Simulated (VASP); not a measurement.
# MgCrO4 (Cmcm) in VASP: single point with LDA

Aim: the single point of MgCrO4 with LDA.

Everything below comes from runs of VASP 6.6.1. Logs are shortened: lines on timing, memory, paths and dates and some standing lists are left out, and cuts for length are marked.

## (1) The cell of the first run

Symmetry: Cmcm, No. 63, orthorhombic system. The conventional cell has a = 5.497 Å, b = 8.368 Å, c = 6.147 Å, α = 90.00°, β = 90.00°, γ = 90.00°. Within 2.7 Å of Mg (site symmetry 2/m) lie 6 O at 2.06 to 2.07 Å. Within 2.1 Å of Cr (site symmetry m2m) lie 4 O at 1.60 to 1.67 Å. O (site symmetry m) has 1 Cr at 1.60 Å and 1 Mg at 2.06 Å within 2.1 Å. Within 2.2 Å of O (site symmetry m) lie 1 Cr at 1.67 Å and 2 Mg at 2.07 Å.

## (2) Single point, LDA

Contents of INCAR:

```
PREC = Accurate
ENCUT = 520
EDIFF = 1E-7
ISMEAR = 0
SIGMA = 0.01
LREAL = F
LASPH = T
NELM = 100
ALGO = Normal
ISIF = 2
LWAVE = F
LCHARG = T
GGA = CA
LELF = T
LVHAR = T
NBANDS = 50
LUSENCCL = F
```

Contents of KPOINTS:

```
Automatic mesh
0
Gamma
  4 4 2
```

Contents of POSCAR:

```
MgCrO4
1.0
    2.7485000000     -4.1840000000      0.0000000000
    2.7485000000      4.1840000000      0.0000000000
    0.0000000000      0.0000000000      6.1470000000
Mg Cr O
2 2 8
Direct
    0.0000000000      0.0000000000      0.0000000000
    0.0000000000      0.0000000000      0.5000000000
    0.6424782031      0.3575217969      0.2500000000
    0.3575217969      0.6424782031      0.7500000000
    0.7550048308      0.2449951692      0.0398196150
    0.2449951692      0.7550048308      0.5398196150
    0.2449951692      0.7550048308      0.9601803850
    0.7550048308      0.2449951692      0.4601803850
    0.2780919687      0.2192481770      0.2500000000
    0.7219080313      0.7807518230      0.7500000000
    0.2192481770      0.2780919687      0.7500000000
    0.7807518230      0.7219080313      0.2500000000
```

Potentials or basis: VASP PAW LDA potentials, release 64 (Mg, Cr_pv, O).

Launch:

```sh
cat potpaw_LDA.64/Mg/POTCAR potpaw_LDA.64/Cr_pv/POTCAR potpaw_LDA.64/O/POTCAR > POTCAR
mpirun -np 1 vasp_std > vasp.out
```

OUTCAR:

```text
PREC = Accurate
   ENCUT = 520
   EDIFF = 1E-7
   ISMEAR = 0
   LREAL = F
   LASPH = T
   NELM = 100
   ISIF = 2
   GGA = CA

 ion  position               nearest neighbor table
   1  0.000  0.000  0.000-   5 2.06   7 2.06   9 2.07  10 2.07  11 2.07  12 2.07   2 3.07   2 3.07
                             4 3.36   3 3.36   3 3.37   4 3.37   3 3.37   4 3.37
   2  0.000  0.000  0.500-   6 2.06   8 2.06   9 2.07  10 2.07  11 2.07  12 2.07   1 3.07   1 3.07
                             4 3.36   3 3.36   3 3.37   4 3.37   3 3.37   4 3.37
   3  0.642  0.358  0.250-   5 1.60   8 1.60   9 1.67  12 1.67   1 3.36   2 3.36   1 3.37   2 3.37
                             1 3.37   2 3.37
   4  0.358  0.642  0.750-   6 1.60   7 1.60  10 1.67  11 1.67   1 3.36   2 3.36   1 3.37   2 3.37
                             1 3.37   2 3.37
   5  0.755  0.245  0.040-   3 1.60   1 2.06
   6  0.245  0.755  0.540-   4 1.60   2 2.06
   7  0.245  0.755  0.960-   4 1.60   1 2.06
   8  0.755  0.245  0.460-   3 1.60   2 2.06
   9  0.278  0.219  0.250-   3 1.67   2 2.07   1 2.07
  10  0.722  0.781  0.750-   4 1.67   2 2.07   1 2.07
  11  0.219  0.278  0.750-   4 1.67   2 2.07   1 2.07
  12  0.781  0.722  0.250-   3 1.67   2 2.07   1 2.07

  LATTYP: Found a base centered orthorhombic cell.
 ALAT       =     5.4970000000
 B/A-ratio  =     1.5222848827
 C/A-ratio  =     1.1182463162

  Lattice vectors:

 A1 = (   2.7485000000,  -4.1840000000,   0.0000000000)
 A2 = (   2.7485000000,   4.1840000000,   0.0000000000)
 A3 = (   0.0000000000,   0.0000000000,   6.1470000000)

Analysis of symmetry for initial positions (statically):
=====================================================================
 Subroutine PRICEL returns:
 Original cell was already a primitive cell.

 Routine SETGRP: Setting up the symmetry group for a
 base centered orthorhombic supercell.

 Subroutine GETGRP returns: Found  8 space group operations
 (whereof  4 operations were pure point group operations)
 out of a pool of  8 trial point group operations.

The static configuration has the point symmetry C_2h.
 The point group associated with its full space group is D_2h.

Analysis of symmetry for dynamics (positions and initial velocities):
=====================================================================
 Subroutine PRICEL returns:
 Original cell was already a primitive cell.

 Routine SETGRP: Setting up the symmetry group for a
 base centered orthorhombic supercell.

 Subroutine GETGRP returns: Found  8 space group operations
 (whereof  4 operations were pure point group operations)
 out of a pool of  8 trial point group operations.

The dynamic configuration has the point symmetry C_2h.
 The point group associated with its full space group is D_2h.

 Subroutine INISYM returns: Found  8 space group operations
 (whereof  4 operations are pure point group operations),
 and found     1 'primitive' translations

----------------------------------------------------------------------------------------

                                     Primitive cell

  volume of cell :     141.3776

  direct lattice vectors                    reciprocal lattice vectors
     2.748500000 -4.184000000  0.000000000     0.181917409 -0.119502868  0.000000000
     2.748500000  4.184000000  0.000000000     0.181917409  0.119502868 -0.000000000
     0.000000000  0.000000000  6.147000000    -0.000000000  0.000000000  0.162680983

  length of vectors
     5.006007216  5.006007216  6.147000000     0.217657711  0.217657711  0.162680983

  position of ions in fractional coordinates (direct lattice)
     0.000000000  0.000000000  0.000000000
     0.000000000  0.000000000  0.500000000
     0.642478203  0.357521797  0.250000000
     0.357521797  0.642478203  0.750000000
     0.755004831  0.244995169  0.039819615
     0.244995169  0.755004831  0.539819615
     0.244995169  0.755004831  0.960180385
     0.755004831  0.244995169  0.460180385
     0.278091969  0.219248177  0.250000000
     0.721908031  0.780751823  0.750000000
     0.219248177  0.278091969  0.750000000
     0.780751823  0.721908031  0.250000000

  ion indices of the primitive-cell ions
   primitive index   ion index
                 1           1
                 2           2
                 3           3
                 4           4
                 5           5
                 6           6
                 7           7
                 8           8
                 9           9
                10          10
                11          11
                12          12

----------------------------------------------------------------------------------------

 KPOINTS: Automatic mesh

Automatic generation of k-mesh.
 Grid dimensions read from file:
 generate k-points for:    4    4    2

 Generating k-lattice:

  Cartesian coordinates                     Fractional coordinates (reciprocal lattice)
     0.045479352 -0.029875717  0.000000000     0.250000000  0.000000000  0.000000000
     0.045479352  0.029875717 -0.000000000     0.000000000  0.250000000  0.000000000
    -0.000000000  0.000000000  0.081340491     0.000000000  0.000000000  0.500000000

  Length of vectors
     0.054414428  0.054414428  0.081340491

  Shift w.r.t. Gamma in fractional coordinates (k-lattice)
     0.000000000  0.000000000  0.000000000

 Subroutine IBZKPT returns following result:
 ===========================================

 Found     14 irreducible k-points:

 Following reciprocal coordinates:
            Coordinates               Weight
  0.000000  0.000000  0.000000      1.000000
  0.250000  0.000000  0.000000      4.000000
  0.500000  0.000000  0.000000      2.000000
  0.250000  0.250000  0.000000      2.000000
  0.500000  0.250000  0.000000      4.000000
 -0.250000  0.250000  0.000000      2.000000
  0.500000  0.500000  0.000000      1.000000
  0.000000  0.000000  0.500000      1.000000
  0.250000  0.000000  0.500000      4.000000
  0.500000  0.000000  0.500000      2.000000
  0.250000  0.250000  0.500000      2.000000
  0.500000  0.250000  0.500000      4.000000
 -0.250000  0.250000  0.500000      2.000000
  0.500000  0.500000  0.500000      1.000000
   k-points           NKPTS =     14   k-points in BZ     NKDIM =     14   number of bands    NBANDS=     50
   number of dos      NEDOS =    301   number of ions     NIONS =     12
   total plane-waves  NPLWV =  76800
   dimension x,y,z NGX =    40 NGY =   40 NGZ =   48
   dimension x,y,z NGXF=    80 NGYF=   80 NGZF=   96
   ions per type =               2   2   8
   NGX,Y,Z   is equivalent  to a cutoff of  13.28, 13.28, 12.98 a.u.
   NGXF,Y,Z  is equivalent  to a cutoff of  26.57, 26.57, 25.96 a.u.
 SYSTEM =  unknown system
   PREC   = accura    normal or accurate (medium, high low for compatibility)
   ISTART =      0    job   : 0-new  1-cont  2-samecut
   ICHARG =      2    charge: 1-file 2-atom 10-const
   ISPIN  =      1    spin polarized calculation?
   LNONCOLLINEAR =      F non collinear calculations
   LSORBIT =      F    spin-orbit coupling
   LASPH  =      T    aspherical Exc in radial PAW
   ENCUT  =  520.0 eV  38.22 Ry    6.18 a.u.   9.31  9.31 11.43*2*pi/ulx,y,z
   NELM   =    100;   NELMIN=  2; NELMDL= -5     # of ELM steps
   EDIFF  = 0.1E-06   stopping-criterion for ELM
   LREAL  =      F    real-space projection
   EDIFFG = 0.1E-05   stopping-criterion for IOM
   NSW    =      0    number of steps for IOM
   IBRION =     -1    ionic relax: 0-MD 1-quasi-New 2-CG
   NFREE  =      0    steps in history (QN), initial steepest desc. (CG)
   ISIF   =      2    stress and relaxation
   ISYM   =      2    0-nonsym 1-usesym 2-fastsym
   POTIM  = 0.5000    time-step for ionic-motion
   TEBEG  =    0.0;   TEEND  =   0.0 temperature during run
   PSTRESS=    0.0 pullay stress
   NELECT =      76.0000    total number of electrons
   NUPDOWN=      -1.0000    fix difference up-down
   EMIN   =  10.00;   EMAX   =-10.00  energy-range for DOS
   EFERMI =   0.00;   METHOD = LEGACY
   ISMEAR =     0;   SIGMA  =   0.01  broadening in eV -4-tet -1-fermi 0-gaus
   EFERMI_NEDOS =   21; number of points for ismear=-14 and -15
   IALGO  =     38    algorithm
   IMIX   =      4    mixing-type and parameters
     AMIX     =   0.40;   BMIX     =  1.00
     AMIX_MAG =   1.60;   BMIX_MAG =  1.00
  volume/ion in A,a.u.               =      11.78        79.51
  Fermi-wavevector in a.u.,A,eV,Ry     =   1.331126  2.515463 24.108113  1.771896
  Thomas-Fermi vector in A             =   2.460161
   LORBIT       =      0    0 simple, 1 ext, 2 COOP (PROOUT), +10 PAW based schemes
   GGA     = CA    functional components
   LHFCALC =     F    Hartree Fock is set to
   AEXX    =    0.0000 exact exchange contribution
   IVDW    =     0    specifies the selected vdW correction
   LEPSILON=     F    determine dielectric tensor
   LRPA    =     F    only Hartree local field effects (RPA)
 non-spin polarized calculation
 Gauss-broadening in eV      SIGMA  =   0.01
  energy-cutoff  :      520.00
  volume of cell :      141.38
 maximum number of plane-waves:      3824
 NGX is ok and might be reduce to    40
   NGX = 19   NGY = 19   NGZ = 23

 number of electron      76.0000017 magnetization

 Free energy of the ion-electron system (eV)
  ---------------------------------------------------
  ext. energy  EPLUGINS =         0.00000000
  ---------------------------------------------------
  free energy    TOTEN  =       -96.55147142 eV

  energy without entropy =      -96.55147142  energy(sigma->0) =      -96.55147142

 E-fermi :   0.7797     XC(G=0): -10.5888

 val. band max:        0.6885230393   @ k =   0.0000   0.0000   0.0000
 cond. band min:       3.0429256101   @ k =   0.5000   0.5000   0.0000
 fundamental gap:      2.3544025708
 Fermi energy:         0.7797303967

 k-point     1 :       0.0000    0.0000    0.0000
  band No.  band energies     occupation
      1     -42.6476      2.00000
      2     -42.6449      2.00000
      3     -42.5351      2.00000
      4     -42.5339      2.00000
      5     -42.4239      2.00000
      6     -42.4239      2.00000
[... 731 lines left out ...]
     49       5.3931      0.00000
     50       5.3931      0.00000

------------------------ aborting loop because EDIFF is reached ----------------------------------------

  FORCE on cell =-STRESS in cart. coord.  units (eV):
  Direction    XX          YY          ZZ          XY          YZ          ZX
  --------------------------------------------------------------------------------------
  -------------------------------------------------------------------------------------
  Total       -2.3626946     -1.3590767      1.7570140      0.0000000      0.0000000      0.0000000
  in kB      -26.7754969    -15.4018871     19.9115547      0.0000000      0.0000000      0.0000000
  external PRESSURE =      -7.4219431 kB  Pullay stress =       0.0000000 kB

 VOLUME and BASIS-vectors are now :
 -----------------------------------------------------------------------------
  energy-cutoff  :      520.00
  volume of cell :      141.38
      direct lattice vectors                 reciprocal lattice vectors
     2.748500000 -4.184000000  0.000000000     0.181917409 -0.119502868  0.000000000
     2.748500000  4.184000000  0.000000000     0.181917409  0.119502868 -0.000000000
     0.000000000  0.000000000  6.147000000    -0.000000000  0.000000000  0.162680983

 POSITION                                       TOTAL-FORCE (eV/Angst)
 -----------------------------------------------------------------------------------
      0.00000      0.00000      0.00000         0.000000     -0.000000      0.000000
      0.00000      0.00000      3.07350         0.000000     -0.000000      0.000000
      2.74850     -1.19226      1.53675         0.000000      0.326716     -0.000000
      2.74850      1.19226      4.61025         0.000000     -0.326716      0.000000
      2.74850     -2.13388      0.24477         0.000000     -0.332190     -0.435401
      2.74850      2.13388      3.31827         0.000000      0.332190     -0.435401
      2.74850      2.13388      5.90223         0.000000      0.332190      0.435401
      2.74850     -2.13388      2.82873         0.000000     -0.332190      0.435401
      1.36694     -0.24620      1.53675        -0.247787      0.148368     -0.000000
      4.13006      0.24620      4.61025         0.247787     -0.148368      0.000000
      1.36694      0.24620      4.61025        -0.247787     -0.148368      0.000000
      4.13006     -0.24620      1.53675         0.247787      0.148368     -0.000000
 -----------------------------------------------------------------------------------
    total drift:                                0.000000     -0.000000      0.000000

  FREE ENERGIE OF THE ION-ELECTRON SYSTEM (eV)
  ---------------------------------------------------
  free  energy   TOTEN  =       -96.5514714239 eV

  energy  without entropy=      -96.5514714239  energy(sigma->0) =      -96.55147142
```

Run time: 99 s. Hardware: 1 × NVIDIA H100 80GB with 1 thread of AMD EPYC 7R13 (Zen 3), shared host; peak memory 1.3 GiB.

What came out:

```
Free energy            : -96.5515 eV
Pressure               : -0.7 GPa
Largest force          : 0.548 eV/Å
Band gap on the k mesh : 2.35 eV (least direct gap 2.44 eV)
```

Forces on the atoms (eV/Å):
```
Mg   0.000  0.000  0.000
Mg   0.000  0.000  0.000
Cr   0.000  0.327  0.000
Cr   0.000 -0.327  0.000
O    0.000 -0.332 -0.435
O    0.000  0.332 -0.435
O    0.000  0.332  0.435
O    0.000 -0.332  0.435
O   -0.248  0.148  0.000
O    0.248 -0.148  0.000
O   -0.248 -0.148  0.000
O    0.248  0.148  0.000
```

Stress tensor (GPa, compression positive):
```
-2.68  0.00  0.00
 0.00 -1.54  0.00
 0.00  0.00  1.99
```

Caveat: the k points lie up to 0.51 Å⁻¹ apart. A k mesh can miss the band edges.
